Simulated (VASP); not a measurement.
# NbAl3N in VASP: a series of runs, part 2 of 2

VASP 6.6.1.

## Step 3: Single point, PBE

INCAR reads:

```
SYSTEM = NbAl3N
PREC = Accurate
ENCUT = 520
EDIFF = 1E-6
ISMEAR = 0
SIGMA = 0.1
LREAL = .False.
LASPH = .True.
NELM = 120
ALGO = Normal
ISIF = 2
LWAVE = .False.
LCHARG = .True.
LDIPOL = .True.
IDIPOL = 3
DIPOL = 0.5 0.5 0.316
GGA = PE
LELF = .True.
LVHAR = .True.
LVACPOTAV = .True.
NBANDS = 38
GGA_COMPAT = .False.
NELMDL = -8
```

KPOINTS reads:

```
Automatic mesh
0
Gamma
  6 6 1
  0 0 0
```

POSCAR reads:

```
NbAl3N
1.0
    5.1050443420      0.0000000000      0.0000000000
    2.1979512388      4.6076553783      0.0000000000
    0.0000000000      0.0000000000     22.1818332812
Al Nb N
6 2 2
Direct
    0.5000000000      0.0000000000      0.1803277461
    0.0000000000      0.5000000000      0.1803277461
    0.0000000000      0.0000000000      0.2417303516
    0.0000000000      0.5000000000      0.3077292631
    0.5000000000      0.0000000000      0.3077292631
    0.5000000000      0.5000000000      0.3688528886
    0.5000000000      0.5000000000      0.2417303516
    0.0000000000      0.0000000000      0.3613157758
    0.1257111677      0.2500000000      0.4860659236
    0.3742888323      0.2500000000      0.4860659236
```

Potentials or basis: VASP PAW PBE potentials, release 64 (Al, Nb_sv, N).

Launch:

```
cat potpaw_PBE.64/Al/POTCAR potpaw_PBE.64/Nb_sv/POTCAR potpaw_PBE.64/N/POTCAR > POTCAR
mpirun -np 1 vasp_std > vasp.out
```

OUTCAR:

```text
SYSTEM = NbAl3N
   PREC = Accurate
   ENCUT = 520
   EDIFF = 1E-6
   ISMEAR = 0
   LREAL = .False.
   LASPH = .True.
   NELM = 120
   ISIF = 2
   GGA = PE
   NELMDL = -8

 ion  position               nearest neighbor table
   1  0.500  0.000  0.180-   2 2.72   2 2.72   5 2.83   7 2.89   7 2.89   3 2.89   3 2.89
   2  0.000  0.500  0.180-   1 2.72   1 2.72   4 2.83   3 2.89   3 2.89   7 2.89   7 2.89
   3  0.000  0.000  0.242-   8 2.65   7 2.72   7 2.72   2 2.89   2 2.89   1 2.89   1 2.89   4 2.94
                             4 2.94   5 2.94   5 2.94
   4  0.000  0.500  0.308-   5 2.72   5 2.72   8 2.82   8 2.82   2 2.83   6 2.89   6 2.89   3 2.94
                             3 2.94   7 2.94   7 2.94
   5  0.500  0.000  0.308-   4 2.72   4 2.72   8 2.82   8 2.82   1 2.83   6 2.89   6 2.89   7 2.94
                             7 2.94   3 2.94   3 2.94
   6  0.500  0.500  0.369-   8 2.73   8 2.73   7 2.82   5 2.89   5 2.89   4 2.89   4 2.89
   7  0.500  0.500  0.242-   3 2.72   3 2.72   6 2.82   1 2.89   1 2.89   2 2.89   2 2.89   5 2.94
                             5 2.94   4 2.94   4 2.94
   8  0.000  0.000  0.361-   3 2.65   6 2.73   6 2.73   4 2.82   4 2.82   5 2.82   5 2.82
   9  0.126  0.250  0.486-  10 1.27
  10  0.374  0.250  0.486-   9 1.27

  LATTYP: Found a base centered orthorhombic cell.
 ALAT       =     5.4480894262
 B/A-ratio  =     1.5849700078
 C/A-ratio  =     4.0714884698

  Lattice vectors:

 A1 = (  -2.1979512388,  -4.6076553783,   0.0000000000)
 A2 = (   5.1050443420,   0.0000000000,   0.0000000000)
 A3 = (   0.0000000000,   0.0000000000,  22.1818332812)

Analysis of symmetry for initial positions (statically):
=====================================================================
 Subroutine PRICEL returns:
 Original cell was already a primitive cell.

 Routine SETGRP: Setting up the symmetry group for a
 base centered orthorhombic supercell.

 Subroutine GETGRP returns: Found  1 space group operations
 (whereof  1 operations were pure point group operations)
 out of a pool of  8 trial point group operations.

The static configuration has the point symmetry C_1 .

Analysis of symmetry for dynamics (positions and initial velocities):
=====================================================================
 Subroutine PRICEL returns:
 Original cell was already a primitive cell.

 Routine SETGRP: Setting up the symmetry group for a
 base centered orthorhombic supercell.

 Subroutine GETGRP returns: Found  1 space group operations
 (whereof  1 operations were pure point group operations)
 out of a pool of  8 trial point group operations.

The dynamic configuration has the point symmetry C_1 .

 Subroutine INISYM returns: Found  1 space group operations
 (whereof  1 operations are pure point group operations),
 and found     1 'primitive' translations

----------------------------------------------------------------------------------------

                                     Primitive cell

  volume of cell :     521.7674

  direct lattice vectors                    reciprocal lattice vectors
     5.105044342  0.000000000  0.000000000     0.195884684 -0.093441230  0.000000000
     2.197951239  4.607655378  0.000000000     0.000000000  0.217030120  0.000000000
     0.000000000  0.000000000 22.181833281     0.000000000  0.000000000  0.045081937

[... 81 lines left out ...]
   ions per type =               6   2   2
   NGX,Y,Z   is equivalent  to a cutoff of  13.03, 13.03, 12.59 a.u.
   NGXF,Y,Z  is equivalent  to a cutoff of  26.05, 26.05, 25.18 a.u.
 SYSTEM =  NbAl3N
   PREC   = accura    normal or accurate (medium, high low for compatibility)
   ISTART =      0    job   : 0-new  1-cont  2-samecut
   ICHARG =      2    charge: 1-file 2-atom 10-const
   ISPIN  =      1    spin polarized calculation?
   LNONCOLLINEAR =      F non collinear calculations
   LSORBIT =      F    spin-orbit coupling
   LASPH  =      T    aspherical Exc in radial PAW
   ENCUT  =  520.0 eV  38.22 Ry    6.18 a.u.   9.49  9.49 41.24*2*pi/ulx,y,z
   NELM   =    120;   NELMIN=  2; NELMDL= -8     # of ELM steps
   EDIFF  = 0.1E-05   stopping-criterion for ELM
   LREAL  =      F    real-space projection
   EDIFFG = 0.1E-04   stopping-criterion for IOM
   NSW    =      0    number of steps for IOM
   IBRION =     -1    ionic relax: 0-MD 1-quasi-New 2-CG
   NFREE  =      0    steps in history (QN), initial steepest desc. (CG)
   ISIF   =      2    stress and relaxation
   ISYM   =      2    0-nonsym 1-usesym 2-fastsym
   POTIM  = 0.5000    time-step for ionic-motion
   TEBEG  =    0.0;   TEEND  =   0.0 temperature during run
   PSTRESS=    0.0 pullay stress
   NELECT =      54.0000    total number of electrons
   NUPDOWN=      -1.0000    fix difference up-down
   EMIN   =  10.00;   EMAX   =-10.00  energy-range for DOS
   EFERMI =   0.00;   METHOD = LEGACY
   ISMEAR =     0;   SIGMA  =   0.10  broadening in eV -4-tet -1-fermi 0-gaus
   EFERMI_NEDOS =   21; number of points for ismear=-14 and -15
   IALGO  =     38    algorithm
   IMIX   =      4    mixing-type and parameters
     AMIX     =   0.40;   BMIX     =  1.00
     AMIX_MAG =   1.60;   BMIX_MAG =  1.00
  volume/ion in A,a.u.               =      52.18       352.11
  Fermi-wavevector in a.u.,A,eV,Ry     =   0.768624  1.452488  8.038082  0.590782
  Thomas-Fermi vector in A             =   1.869437
   LORBIT       =      0    0 simple, 1 ext, 2 COOP (PROOUT), +10 PAW based schemes
   GGA     = PE    functional components
   LHFCALC =     F    Hartree Fock is set to
   AEXX    =    0.0000 exact exchange contribution
   IVDW    =     0    specifies the selected vdW correction
   LEPSILON=     F    determine dielectric tensor
   LRPA    =     F    only Hartree local field effects (RPA)
 non-spin polarized calculation
 Gauss-broadening in eV      SIGMA  =   0.10
  energy-cutoff  :      520.00
  volume of cell :      521.77
 maximum number of plane-waves:     14096
 NGX is ok and might be reduce to    40
   NGX = 19   NGY = 19   NGZ = 83

 dipolmoment           0.000000      0.000000     -0.013772 electrons x Angstroem

 number of electron      54.0000000 magnetization

 dipolmoment           0.000000      0.000000      0.074956 electrons x Angstroem

 Free energy of the ion-electron system (eV)
  ---------------------------------------------------
  ext. energy  EPLUGINS =         0.00000000
  ---------------------------------------------------
  free energy    TOTEN  =       -55.77749754 eV

  energy without entropy =      -55.75550930  energy(sigma->0) =      -55.76650342

 E-fermi :  -0.6862     XC(G=0):  -4.1899

 val. band max:       -0.6921239992   @ k =   0.5000   0.3333   0.0000
 cond. band min:      -0.6816713318   @ k =   0.0000  -0.1667   0.0000
 fundamental gap:      0.0104526675
 Fermi energy:        -0.6861726492

 k-point     1 :       0.0000    0.0000    0.0000
  band No.  band energies     occupation
      1     -55.3335      2.00000
      2     -55.1556      2.00000
      3     -31.6234      2.00000
      4     -31.3662      2.00000
      5     -31.3220      2.00000
      6     -31.3084      2.00000
[... 809 lines left out ...]
     37       2.8762      0.00000
     38       3.0310      0.00000

------------------------ aborting loop because EDIFF is reached ----------------------------------------

  FORCE on cell =-STRESS in cart. coord.  units (eV):
  Direction    XX          YY          ZZ          XY          YZ          ZX
  --------------------------------------------------------------------------------------
  -------------------------------------------------------------------------------------
  Total      -20.2786909     -4.9835433     -2.4566785     -0.2930865     -0.4103686     -0.4667777
  in kB      -62.2692382    -15.3028343     -7.5436575     -0.8999729     -1.2601080     -1.4333218
  external PRESSURE =     -28.3719100 kB  Pullay stress =       0.0000000 kB

 VOLUME and BASIS-vectors are now :
 -----------------------------------------------------------------------------
  energy-cutoff  :      520.00
  volume of cell :      521.77
      direct lattice vectors                 reciprocal lattice vectors
     5.105044342  0.000000000  0.000000000     0.195884684 -0.093441230  0.000000000
     2.197951239  4.607655378  0.000000000     0.000000000  0.217030120  0.000000000
     0.000000000  0.000000000 22.181833281     0.000000000  0.000000000  0.045081937

 POSITION                                       TOTAL-FORCE (eV/Angst)
 -----------------------------------------------------------------------------------
      2.55252      0.00000      4.00000         0.005344     -0.000752      0.918221
      1.09898      2.30383      4.00000        -0.005601      0.002618      0.916660
      0.00000      0.00000      5.36202         0.002442      0.006547     -0.882019
      1.09898      2.30383      6.82600        -0.007379     -0.004387     -0.025820
      2.55252      0.00000      6.82600         0.008839      0.002550     -0.037047
      3.65150      2.30383      8.18183        -0.019153      0.039816     -0.104120
      3.65150      2.30383      5.36202         0.029173     -0.004991     -1.044113
      0.00000      0.00000      8.01465         0.123263      0.105918      0.331481
      1.19125      1.15191     10.78183        11.547932     -0.174704     -0.146651
      2.46025      1.15191     10.78183       -11.684859      0.027386      0.073408
 -----------------------------------------------------------------------------------
    total drift:                               -0.000018     -0.000011     -0.000576

  FREE ENERGIE OF THE ION-ELECTRON SYSTEM (eV)
  ---------------------------------------------------
  free  energy   TOTEN  =       -55.7774975423 eV

  energy  without entropy=      -55.7555092961  energy(sigma->0) =      -55.76650342

 vacuum level on the upper side and lower side of the slab         3.965         3.388
```

Run time: 22 min. Hardware: 1 thread of Oxide Virtual Turin-like, shared host; peak memory 0.72 GiB.

Results:

- Free energy: -55.7775 eV
- Largest force: 11.685 eV/Å
- Band gap on the k mesh: zero (bands 27 and 28 overlap by 0.14 eV)

Forces in eV/Å, atoms in the order of the input:
```
Al    0.005  -0.001   0.918
Al   -0.006   0.003   0.917
Al    0.002   0.007  -0.882
Al   -0.007  -0.004  -0.026
Al    0.009   0.003  -0.037
Al   -0.019   0.040  -0.104
Nb    0.029  -0.005  -1.044
Nb    0.123   0.106   0.331
N    11.548  -0.175  -0.147
N   -11.685   0.027   0.073
```

Levels at points of the mesh, in eV from the Fermi level:
```
           k point  band 25  band 26  band 27  band 28  band 29  band 30
(0.00, 0.00, 0.00)    -0.80    -0.63    -0.29     0.07     0.57     0.84
(0.50, 0.00, 0.00)    -0.55    -0.48    -0.19     0.44     0.66     0.68
(0.00, 0.50, 0.00)    -0.55    -0.48    -0.21     0.44     0.64     0.88
(0.50, 0.50, 0.00)    -0.31    -0.07     0.13     0.14     0.29     0.58
```

The gap in the log of VASP goes by the Fermi energy; the results here count the filled bands.